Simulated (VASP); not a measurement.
# Ta3Ru (Fm-3m) in VASP: further runs

Runs on Ta3Ru. Level: r2SCAN. Tasks: single point.

Program: VASP 6.6.1. These are calculated values, not measurements. Logs are shortened: lines on timing, memory, paths and dates and some standing lists are left out, and cuts for length are marked.

**1. The cell of the first run**

The structure is cubic, space group Fm-3m (No. 225). The conventional cell has a = 6.226 Å, b = 6.226 Å, c = 6.226 Å, α = 90.00°, β = 90.00°, γ = 90.00°. Ta (site symmetry -43m) has 10 Ta at 2.70 to 3.11 Å and 4 Ru at 2.70 Å within 3.6 Å. Within 3.6 Å of Ta (site symmetry m-3m) lie 8 Ta at 2.70 Å and 6 Ru at 3.11 Å. Ru (site symmetry m-3m) has 14 Ta at 2.70 to 3.11 Å within 3.6 Å.

**2. Single point, r2SCAN (strained)**

POSCAR reads:

```
Ta3Ru
1.0
    0.0000000000      3.1127911749      3.1127911749
    3.1127911749      0.0000000000      3.1127911749
    3.1127911749      3.1127911749      0.0000000000
Ta Ru
3 1
Direct
    0.2500000000      0.2500000000      0.2500000000
    0.7500000000      0.7500000000      0.7500000000
    0.5000000000      0.5000000000      0.5000000000
    0.0000000000      0.0000000000      0.0000000000
```

INCAR.step1 reads:

```
SYSTEM = Ta3Ru
PREC     = Accurate       ! precision mode
ENCUT    = 520            ! plane-wave cutoff, eV
ISMEAR   = 0              ! smearing method
SIGMA    = 0.1            ! smearing width, eV
LREAL    = .False.        ! projectors in reciprocal space
LASPH    = .True.         ! aspherical terms in the spheres
NELM     = 60             ! most SCF steps
NBANDS   = 32             ! bands
GGA      = PE             ! functional
ALGO     = Normal         ! electronic algorithm
EDIFF    = 1E-4           ! SCF threshold, eV
LWAVE    = .True.         ! write WAVECAR
LCHARG   = .False.        ! write CHGCAR
```

INCAR.step2 reads:

```
SYSTEM = Ta3Ru
PREC     = Accurate       ! precision mode
ENCUT    = 520            ! plane-wave cutoff, eV
EDIFF    = 1E-6           ! SCF threshold, eV
ISMEAR   = 0              ! smearing method
SIGMA    = 0.1            ! smearing width, eV
LREAL    = .False.        ! projectors in reciprocal space
LASPH    = .True.         ! aspherical terms in the spheres
NELM     = 60             ! most SCF steps
ALGO     = Normal         ! electronic algorithm
ISIF     = 2              ! what is computed and relaxed
LWAVE    = .False.        ! write WAVECAR
LCHARG   = .False.        ! write CHGCAR
METAGGA  = R2SCAN         ! meta-GGA
LMIXTAU  = .True.       
NBANDS   = 32             ! bands
ISTART   = 1
```

KPOINTS reads:

```
regular mesh
0
Gamma
  12 12 12
  0 0 0
```

Potentials or basis: VASP PAW PBE potentials, release 64 (Ta_pv, Ru_pv).

The run is started by

```
> cat potpaw_PBE.64/Ta_pv/POTCAR potpaw_PBE.64/Ru_pv/POTCAR > POTCAR
> cp INCAR.step1 INCAR
> mpirun -np 1 vasp_std > vasp.out
> cp INCAR.step2 INCAR
> mpirun -np 1 vasp_std > vasp.out
```

OUTCAR:

```text
SYSTEM = Ta3Ru
   PREC = Accurate
   ENCUT = 520
   EDIFF = 1E-6
   ISMEAR = 0
   LREAL = .False.
   LASPH = .True.
   NELM = 60
   ISIF = 2
   METAGGA = R2SCAN
   ISTART = 1

 ion  position               nearest neighbor table
   1  0.250  0.250  0.250-   4 2.70   4 2.70   4 2.70   3 2.70   4 2.70   3 2.70   3 2.70   3 2.70
                             2 3.11   2 3.11   2 3.11   2 3.11   2 3.11   2 3.11
   2  0.750  0.750  0.750-   3 2.70   3 2.70   3 2.70   3 2.70   4 2.70   4 2.70   4 2.70   4 2.70
                             1 3.11   1 3.11   1 3.11   1 3.11   1 3.11   1 3.11
   3  0.500  0.500  0.500-   1 2.70   1 2.70   1 2.70   1 2.70   2 2.70   2 2.70   2 2.70   2 2.70
                             4 3.11   4 3.11   4 3.11   4 3.11   4 3.11   4 3.11
   4  0.000  0.000  0.000-   2 2.70   2 2.70   2 2.70   1 2.70   2 2.70   1 2.70   1 2.70   1 2.70
                             3 3.11   3 3.11   3 3.11   3 3.11   3 3.11   3 3.11

  LATTYP: Found a face centered cubic cell.
 ALAT       =     6.2255823498

  Lattice vectors:

 A1 = (   0.0000000000,   3.1127911749,   3.1127911749)
 A2 = (   3.1127911749,   0.0000000000,   3.1127911749)
 A3 = (   3.1127911749,   3.1127911749,   0.0000000000)

Analysis of symmetry for initial positions (statically):
=====================================================================
 Subroutine PRICEL returns:
 Original cell was already a primitive cell.

 Routine SETGRP: Setting up the symmetry group for a
 face centered cubic supercell.

 Subroutine GETGRP returns: Found 48 space group operations
 (whereof 48 operations were pure point group operations)
 out of a pool of 48 trial point group operations.

The static configuration has the point symmetry O_h .

Analysis of symmetry for dynamics (positions and initial velocities):
=====================================================================
 Subroutine PRICEL returns:
 Original cell was already a primitive cell.

 Routine SETGRP: Setting up the symmetry group for a
 face centered cubic supercell.

 Subroutine GETGRP returns: Found 48 space group operations
 (whereof 48 operations were pure point group operations)
 out of a pool of 48 trial point group operations.

The dynamic configuration has the point symmetry O_h .

 Subroutine INISYM returns: Found 48 space group operations
 (whereof 48 operations are pure point group operations),
 and found     1 'primitive' translations

----------------------------------------------------------------------------------------

                                     Primitive cell

  volume of cell :      60.3226

  direct lattice vectors                    reciprocal lattice vectors
     0.000000000  3.112791175  3.112791175    -0.160627544  0.160627544  0.160627544
     3.112791175  0.000000000  3.112791175     0.160627544 -0.160627544  0.160627544
     3.112791175  3.112791175  0.000000000     0.160627544  0.160627544 -0.160627544

  length of vectors
     4.402151496  4.402151496  4.402151496     0.278215067  0.278215067  0.278215067

  position of ions in fractional coordinates (direct lattice)
     0.250000000  0.250000000  0.250000000
     0.750000000  0.750000000  0.750000000
     0.500000000  0.500000000  0.500000000
     0.000000000  0.000000000  0.000000000

  ion indices of the primitive-cell ions
   primitive index   ion index
                 1           1
                 2           2
                 3           3
                 4           4

----------------------------------------------------------------------------------------

 KPOINTS: regular mesh

Automatic generation of k-mesh.
 Grid dimensions read from file:
 generate k-points for:   12   12   12

 Generating k-lattice:

  Cartesian coordinates                     Fractional coordinates (reciprocal lattice)
    -0.013385629  0.013385629  0.013385629     0.083333333  0.000000000  0.000000000
     0.013385629 -0.013385629  0.013385629     0.000000000  0.083333333  0.000000000
     0.013385629  0.013385629 -0.013385629     0.000000000  0.000000000  0.083333333

  Length of vectors
     0.023184589  0.023184589  0.023184589

  Shift w.r.t. Gamma in fractional coordinates (k-lattice)
     0.000000000  0.000000000  0.000000000

 Subroutine IBZKPT returns following result:
 ===========================================

 Found     72 irreducible k-points:

 Following reciprocal coordinates:
            Coordinates               Weight
  0.000000  0.000000  0.000000      1.000000
  0.083333  0.000000  0.000000      8.000000
  0.166667  0.000000  0.000000      8.000000
  0.250000  0.000000  0.000000      8.000000
  0.333333  0.000000  0.000000      8.000000
  0.416667  0.000000  0.000000      8.000000
[... 16 lines left out ...]
  0.500000  0.166667  0.000000     24.000000
 -0.416667  0.166667  0.000000     24.000000
 [... further k-points ...]
   k-points           NKPTS =     72   k-points in BZ     NKDIM =     72   number of bands    NBANDS=     32
   number of dos      NEDOS =    301   number of ions     NIONS =      4
   total plane-waves  NPLWV =  46656
   dimension x,y,z NGX =    36 NGY =   36 NGZ =   36
   dimension x,y,z NGXF=    72 NGYF=   72 NGZF=   72
   ions per type =               3   1
   NGX,Y,Z   is equivalent  to a cutoff of  13.60, 13.60, 13.60 a.u.
   NGXF,Y,Z  is equivalent  to a cutoff of  27.19, 27.19, 27.19 a.u.
 SYSTEM =  Ta3Ru
   PREC   = accura    normal or accurate (medium, high low for compatibility)
   ISTART =      1    job   : 0-new  1-cont  2-samecut
   ICHARG =      0    charge: 1-file 2-atom 10-const
   ISPIN  =      1    spin polarized calculation?
   LNONCOLLINEAR =      F non collinear calculations
   LSORBIT =      F    spin-orbit coupling
   LASPH  =      T    aspherical Exc in radial PAW
   ENCUT  =  520.0 eV  38.22 Ry    6.18 a.u.   8.19  8.19  8.19*2*pi/ulx,y,z
   NELM   =     60;   NELMIN=  2; NELMDL=  0     # of ELM steps
   EDIFF  = 0.1E-05   stopping-criterion for ELM
   LREAL  =      F    real-space projection
   EDIFFG = 0.1E-04   stopping-criterion for IOM
   NSW    =      0    number of steps for IOM
   IBRION =     -1    ionic relax: 0-MD 1-quasi-New 2-CG
   NFREE  =      0    steps in history (QN), initial steepest desc. (CG)
   ISIF   =      2    stress and relaxation
   ISYM   =      2    0-nonsym 1-usesym 2-fastsym
   POTIM  = 0.5000    time-step for ionic-motion
   TEBEG  =    0.0;   TEEND  =   0.0 temperature during run
   PSTRESS=    0.0 pullay stress
   NELECT =      47.0000    total number of electrons
   NUPDOWN=      -1.0000    fix difference up-down
   EMIN   =  10.00;   EMAX   =-10.00  energy-range for DOS
   EFERMI =   0.00;   METHOD = LEGACY
   ISMEAR =     0;   SIGMA  =   0.10  broadening in eV -4-tet -1-fermi 0-gaus
   EFERMI_NEDOS =   21; number of points for ismear=-14 and -15
   IALGO  =     38    algorithm
   IMIX   =      4    mixing-type and parameters
     AMIX     =   0.40;   BMIX     =  1.00
     AMIX_MAG =   1.60;   BMIX_MAG =  1.00
  volume/ion in A,a.u.               =      15.08       101.77
  Fermi-wavevector in a.u.,A,eV,Ry     =   1.506425  2.846730 30.875915  2.269316
  Thomas-Fermi vector in A             =   2.617144
   LORBIT       =      0    0 simple, 1 ext, 2 COOP (PROOUT), +10 PAW based schemes
   METAGGA = R2SCAN    functional components
   LHFCALC =     F    Hartree Fock is set to
   AEXX    =    0.0000 exact exchange contribution
   IVDW    =     0    specifies the selected vdW correction
   LEPSILON=     F    determine dielectric tensor
   LRPA    =     F    only Hartree local field effects (RPA)
 non-spin polarized calculation
 Gauss-broadening in eV      SIGMA  =   0.10
  energy-cutoff  :      520.00
  volume of cell :       60.32
 maximum number of plane-waves:      1640
 NGX is ok and might be reduce to    36
   NGX = 17   NGY = 17   NGZ = 17

 number of electron      47.0000003 magnetization

 Free energy of the ion-electron system (eV)
  ---------------------------------------------------
  ext. energy  EPLUGINS =         0.00000000
  ---------------------------------------------------
  free energy    TOTEN  =      -171.58257790 eV

  energy without entropy =     -171.57608577  energy(sigma->0) =     -171.57933183

 E-fermi :   8.2237     XC(G=0): -14.8229

 val. band max:        8.1960665889   @ k =  -0.0833   0.0833   0.0000
 cond. band min:       8.2447747856   @ k =   0.1667   0.0833   0.0000
 fundamental gap:      0.0487081967
 Fermi energy:         8.2237408975

 k-point     1 :       0.0000    0.0000    0.0000
  band No.  band energies     occupation
      1     -36.0784      2.00000
      2     -36.0784      2.00000
      3     -36.0784      2.00000
      4     -27.0527      2.00000
      5     -27.0527      2.00000
      6     -27.0527      2.00000
[... 24 lines left out ...]
     31      14.5870      0.00000
     32      14.5870      0.00000

 k-point     2 :       0.0833    0.0000    0.0000
  band No.  band energies     occupation
      1     -36.0787      2.00000
      2     -36.0787      2.00000
      3     -36.0784      2.00000
      4     -27.1398      2.00000
      5     -27.0959      2.00000
      6     -27.0959      2.00000
[... 24 lines left out ...]
     31      13.9253      0.00000
     32      14.6041      0.00000

 k-point     3 :       0.1667    0.0000    0.0000
  band No.  band energies     occupation
      1     -36.0794      2.00000
      2     -36.0794      2.00000
      3     -36.0784      2.00000
      4     -27.2020      2.00000
      5     -27.1484      2.00000
      6     -27.1484      2.00000
[... 24 lines left out ...]
     31      13.5388      0.00000
     32      14.4700      0.00000

 k-point     4 :       0.2500    0.0000    0.0000
  band No.  band energies     occupation
      1     -36.0803      2.00000
      2     -36.0803      2.00000
      3     -36.0782      2.00000
      4     -27.2216      2.00000
      5     -27.1951      2.00000
      6     -27.1951      2.00000
[... 654 lines left out ...]
     31      13.5197      0.00000
     32      13.7481      0.00000

 k-point    23 :       0.5000    0.1667    0.0000
  band No.  band energies     occupation
      1     -36.0836      2.00000
      2     -36.0819      2.00000
      3     -36.0776      2.00000
      4     -27.3297      2.00000
      5     -27.3089      2.00000
      6     -27.1574      2.00000
[... 24 lines left out ...]
     31      13.3636      0.00000
     32      13.5542      0.00000

 k-point    24 :      -0.4167    0.1667    0.0000
  band No.  band energies     occupation
      1     -36.0831      2.00000
      2     -36.0815      2.00000
      3     -36.0785      2.00000
      4     -27.3138      2.00000
      5     -27.3016      2.00000
      6     -27.1658      2.00000
[... 24 lines left out ...]
     31      13.0077      0.00000
     32      13.5602      0.00000

 [... further k-points ...]
[... 5 lines left out ...]
  --------------------------------------------------------------------------------------
  -------------------------------------------------------------------------------------
  Total       11.0207049     11.0207049     11.0207049      0.0000000      0.0000000     -0.0000000
  in kB      292.7116459    292.7116459    292.7116459      0.0000000      0.0000000     -0.0000000
  external PRESSURE =     292.7116459 kB  Pullay stress =       0.0000000 kB

 VOLUME and BASIS-vectors are now :
 -----------------------------------------------------------------------------
  energy-cutoff  :      520.00
  volume of cell :       60.32
      direct lattice vectors                 reciprocal lattice vectors
     0.000000000  3.112791175  3.112791175    -0.160627544  0.160627544  0.160627544
     3.112791175  0.000000000  3.112791175     0.160627544 -0.160627544  0.160627544
     3.112791175  3.112791175  0.000000000     0.160627544  0.160627544 -0.160627544

 POSITION                                       TOTAL-FORCE (eV/Angst)
 -----------------------------------------------------------------------------------
      1.55640      1.55640      1.55640         0.000000      0.000000      0.000000
      4.66919      4.66919      4.66919        -0.000000     -0.000000     -0.000000
      3.11279      3.11279      3.11279        -0.000000     -0.000000     -0.000000
      0.00000      0.00000      0.00000        -0.000000     -0.000000     -0.000000
 -----------------------------------------------------------------------------------
    total drift:                                0.000000      0.000000      0.000000

  FREE ENERGIE OF THE ION-ELECTRON SYSTEM (eV)
  ---------------------------------------------------
  free  energy   TOTEN  =      -171.5825778965 eV

  energy  without entropy=     -171.5760857729  energy(sigma->0) =     -171.57933183
```

It took 5.3 min on 1 thread of Intel Xeon Platinum 8559C (Emerald Rapids), shared host; peak memory 0.29 GiB.

What came out:

| Quantity | Value |
| --- | --- |
| Free energy | -171.5826 eV |
| Pressure | 29.3 GPa |
| Band gap on the k mesh | zero (an odd number of electrons rules out a gap without spin polarisation) |

Caveat: the cell differs from its parent crystal (strained); the cell stands under pressure; the PAW data sets were made with another functional, which shifts forces and pressure a little; spin-orbit coupling is left out, which moves the levels of the heavy elements.

**3. Single point, r2SCAN (strained)**

POSCAR reads:

```
Ta3Ru
1.0
    0.0000000000      3.1210299886      3.1210299886
    3.1210299886      0.0000000000      3.1210299886
    3.1210299886      3.1210299886      0.0000000000
Ta Ru
3 1
Direct
    0.2500000000      0.2500000000      0.2500000000
    0.7500000000      0.7500000000      0.7500000000
    0.5000000000      0.5000000000      0.5000000000
    0.0000000000      0.0000000000      0.0000000000
```

INCAR.step1 reads:

```
  PREC = Accurate
  ENCUT = 520
  ISMEAR = 0
  SIGMA = 0.1
  LREAL = False
  LASPH = True
  NELM = 100
  NBANDS = 32
  GGA = PE
  ALGO = Normal
  EDIFF = 1E-4
  LWAVE = True
  LCHARG = False
```

INCAR.step2 reads:

```
  PREC = Accurate
  ENCUT = 520
  EDIFF = 1E-6
  ISMEAR = 0
  SIGMA = 0.1
  LREAL = False
  LASPH = True
  NELM = 100
  ALGO = Normal
  ISIF = 2
  LWAVE = False
  LCHARG = False
  METAGGA = R2SCAN
  LMIXTAU = True
  NBANDS = 32
  ISTART = 1
```

KPOINTS reads:

```
regular mesh
0
Gamma
  12 12 12
```

Potentials or basis: VASP PAW PBE potentials, release 64 (Ta_pv, Ru_pv).

The run is started by

```
> cat potpaw_PBE.64/Ta_pv/POTCAR potpaw_PBE.64/Ru_pv/POTCAR > POTCAR
> cp INCAR.step1 INCAR
> mpirun -np 1 vasp_std > vasp.out
> cp INCAR.step2 INCAR
> mpirun -np 1 vasp_std > vasp.out
```

Run time: 5.4 min. Hardware: 1 thread of Intel Xeon Platinum 8559C (Emerald Rapids), shared host; peak memory 0.29 GiB.

It converged, with:

```yaml
Free_energy: -171.6664 eV
Pressure: 26.5 GPa
Band_gap_on_the_k_mesh: zero (an odd number of electrons rules out a gap without spin polarisation)
```

Levels at points of the mesh, in eV from the Fermi level:
```
           k point  band 21  band 22  band 23  band 24  band 25  band 26  band 27  band 28
(0.00, 0.00, 0.00)    -2.10    -0.20    -0.20    -0.20     1.27     1.27     5.38     5.38
(0.50, 0.00, 0.00)    -2.65    -2.15    -1.75    -1.75     2.06     2.06     3.10     3.10
(0.50, 0.50, 0.00)    -0.30    -0.30     0.45     0.89     0.89     1.24     1.90     1.90
```

Caveat: the cell differs from its parent crystal (strained); the cell stands under pressure; the PAW data sets were made with another functional, which shifts forces and pressure a little; spin-orbit coupling is left out, which moves the levels of the heavy elements.

The gap in the log of VASP goes by the Fermi energy; the results here count the filled bands.